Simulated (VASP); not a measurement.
# Re2C (P6_3/mmc) in VASP: a series of runs, part 2 of 2

VASP 6.6.1. Earlier steps stand in the parts before.

### 4 Relaxation of shape and atoms at fixed volume, PBEsol (12.53 Å³/atom)

This run uses another cell than the first one, of 12.53 Å³/atom.

Input file INCAR:

```
SYSTEM = Re2C
PREC     = Accurate       ! precision mode
ENCUT    = 600            ! plane-wave cutoff, eV
EDIFF    = 1E-7           ! SCF threshold, eV
ISMEAR   = 0              ! smearing method
SIGMA    = 0.1            ! smearing width, eV
LREAL    = .FALSE.        ! projectors in reciprocal space
LASPH    = .TRUE.         ! aspherical terms in the spheres
NELM     = 60             ! most SCF steps
ALGO     = Normal         ! electronic algorithm
ISIF     = 4              ! what is computed and relaxed
LWAVE    = .FALSE.        ! write WAVECAR
LCHARG   = .FALSE.        ! write CHGCAR
GGA      = PS             ! functional
IBRION   = 2              ! ionic algorithm
NSW      = 50             ! ionic steps
EDIFFG   = -0.01          ! ionic threshold
```

Input file KPOINTS:

```
regular mesh
0
G
  15 15 4
  0 0 0
```

Input file POSCAR:

```
Re2C
1.0
    2.9315351759      0.0000000000      0.0000000000
   -1.4657675880      2.5387839344      0.0000000000
    0.0000000000      0.0000000000     10.1021522982
Re C
4 2
Direct
    0.3333333333      0.6666666667      0.6086712663
    0.6666666667      0.3333333333      0.1086712663
    0.6666666667      0.3333333333      0.3913287337
    0.3333333333      0.6666666667      0.8913287337
    0.3333333333      0.6666666667      0.2500000000
    0.6666666667      0.3333333333      0.7500000000
```

Potentials or basis: VASP PAW PBE potentials, release 64 (Re, C).

The run is started by

```sh
$ cat potpaw_PBE.64/Re/POTCAR potpaw_PBE.64/C/POTCAR > POTCAR
$ mpirun -np 1 vasp_std > vasp.out
```

OUTCAR:

```text
SYSTEM = Re2C
   PREC = Accurate
   ENCUT = 600
   EDIFF = 1E-7
   ISMEAR = 0
   LREAL = .FALSE.
   LASPH = .TRUE.
   NELM = 60
   ISIF = 4
   GGA = PS
   IBRION = 2
   NSW = 50
   EDIFFG = -0.01

 ion  position               nearest neighbor table
   1  0.333  0.667  0.609-   6 2.21   6 2.21   6 2.21   3 2.77   3 2.77   3 2.77   4 2.86
   2  0.667  0.333  0.109-   5 2.21   5 2.21   5 2.21   4 2.77   4 2.77   4 2.77   3 2.86
   3  0.667  0.333  0.391-   5 2.21   5 2.21   5 2.21   1 2.77   1 2.77   1 2.77   2 2.86
   4  0.333  0.667  0.891-   6 2.21   6 2.21   6 2.21   2 2.77   2 2.77   2 2.77   1 2.86
   5  0.333  0.667  0.250-   2 2.21   3 2.21   2 2.21   3 2.21   2 2.21   3 2.21
   6  0.667  0.333  0.750-   1 2.21   4 2.21   1 2.21   4 2.21   1 2.21   4 2.21

  LATTYP: Found a hexagonal cell.
 ALAT       =     2.9315351759
 C/A-ratio  =     3.4460279997

  Lattice vectors:

 A1 = (   2.9315351759,   0.0000000000,   0.0000000000)
 A2 = (  -1.4657675880,   2.5387839344,   0.0000000000)
 A3 = (   0.0000000000,   0.0000000000,  10.1021522982)

Analysis of symmetry for initial positions (statically):
=====================================================================
 Subroutine PRICEL returns:
 Original cell was already a primitive cell.
[... 189 lines left out ...]
  -------------------------------------------------------------------------------------
  Total      -14.8432923    -14.8432923    -15.8415767      0.0000000      0.0000000     -0.0000000
  in kB     -316.3050012   -316.3050012   -337.5780690      0.0000000      0.0000000     -0.0000000
  external PRESSURE =    -323.3960238 kB  Pullay stress =       0.0000000 kB
[... 187 lines left out ...]
--------------------------------------- Ionic step        6  -------------------------------------------

 number of electron      36.0000001 magnetization

 Free energy of the ion-electron system (eV)
  ---------------------------------------------------
  ext. energy  EPLUGINS =         0.00000000
  ---------------------------------------------------
  free energy    TOTEN  =       -72.60630022 eV

  energy without entropy =      -72.60003914  energy(sigma->0) =      -72.60316968

 E-fermi :   7.5692     XC(G=0): -13.4194

 val. band max:        7.5362254706   @ k =   0.2667   0.2000   0.2500
 cond. band min:       7.5713181956   @ k =   0.2000   0.0667   0.5000
 fundamental gap:      0.0350927250
 Fermi energy:         7.5692007726

 k-point     1 :       0.0000    0.0000    0.0000
  band No.  band energies     occupation
      1      -6.2258      2.00000
      2      -5.6620      2.00000
      3      -1.4565      2.00000
      4      -0.1567      2.00000
      5       2.2310      2.00000
      6       2.4778      2.00000
[... 589 lines left out ...]
     21       9.9002      0.00000
     22      10.1507      0.00000

 [... further k-points ...]

------------------------ aborting loop because EDIFF is reached ----------------------------------------

  FORCE on cell =-STRESS in cart. coord.  units (eV):
  Direction    XX          YY          ZZ          XY          YZ          ZX
  --------------------------------------------------------------------------------------
  -------------------------------------------------------------------------------------
  Total      -15.1024398    -15.1024398    -15.1168270      0.0000000      0.0000000      0.0000000
  in kB     -321.8273375   -321.8273375   -322.1339230      0.0000000      0.0000000      0.0000000
  external PRESSURE =    -321.9295327 kB  Pullay stress =       0.0000000 kB
[... 21 lines left out ...]
  FREE ENERGIE OF THE ION-ELECTRON SYSTEM (eV)
  ---------------------------------------------------
  free  energy   TOTEN  =       -72.6063002201 eV

  energy  without entropy=      -72.6000391437  energy(sigma->0) =      -72.60316968

 reached required accuracy - stopping structural energy minimisation
```

It took 17 min on 1 thread of Oxide Virtual Turin-like, shared host; peak memory 0.28 GiB.

Results:

```yaml
Free_energy: -72.6063 eV
Energy_gained_by_relaxing: 0.2 meV/atom
Ionic_steps: 6
Pressure_after_relaxing: -32.2 GPa
Band_gap_on_the_k_mesh: zero (bands 18 and 19 overlap by 2.83 eV)
```

Step by step:
```
step  energy change (eV)  largest force (eV/Å)  pressure (GPa)  volume (Å³)
   1              0.0000                0.0092          -32.34        75.19
   2              0.0004                0.0470          -31.98        75.19
   3             -0.0013                0.0166          -32.18        75.19
   4             -0.0013                0.0162          -32.18        75.19
   5             -0.0013                0.0114          -32.20        75.19
   6             -0.0013                0.0012          -32.19        75.19
```

Final structure:
```xyz
6
Lattice="2.9352 0.0000 0.0000 -1.4676 2.5420 0.0000 0.0000 0.0000 10.0769" Properties=species:S:1:pos:R:3 pbc="T T T"
Re    0.0000    1.6946    6.1333
Re    1.4676    0.8473    1.0948
Re    1.4676    0.8473    3.9436
Re    0.0000    1.6946    8.9821
C     0.0000    1.6946    2.5192
C     1.4676    0.8473    7.5577
```

Levels at points of the mesh, in eV from the Fermi level:
```tsv
k point	band 14	band 15	band 16	band 17	band 18	band 19	band 20	band 21	band 22
(0.00, 0.00, 0.00)	-1.78	-1.78	-1.65	-1.64	-1.64	0.36	0.36	0.49	0.50
(0.00, 0.00, 0.50)	-1.85	-1.85	-1.85	-0.96	-0.96	-0.96	-0.96	1.12	1.12
```

Caveat: the PAW data sets were made with another functional, which shifts forces and pressure a little; spin-orbit coupling is left out, which moves the levels of the heavy elements.

### 5 Summary

| cell | gap on the mesh (eV) | pressure (GPa) |
| --- | --- | --- |
| relaxed from a = 2.863, b = 2.863, c = 9.920 Å, angles 90.0, 90.0, 120.0°, 6 atoms, atomic positions A | none | -10.5 |
| relaxed from a = 2.893, b = 2.893, c = 9.997 Å, angles 90.0, 90.0, 120.0°, 6 atoms, atomic positions B | none | -20.8 |
| relaxed from a = 2.932, b = 2.932, c = 10.102 Å, angles 90.0, 90.0, 120.0°, 6 atoms, atomic positions C | none | -32.2 |

Alike in all rows: task relaxation of shape and atoms at fixed volume; level PBEsol; potentials or basis VASP PAW PBE potentials, release 64 (Re, C); no spin polarisation; k mesh 15 × 15 × 4; cutoff (eV) 600; smearing gaussian 0.1 eV.

Caveats: the PAW data sets were made with another functional, which shifts forces and pressure a little; spin-orbit coupling is left out, which moves the levels of the heavy elements.

Total energies depend on the potentials used, so only differences within one code and one set of settings carry meaning.

The gap in the log of VASP goes by the Fermi energy; the results here count the filled bands.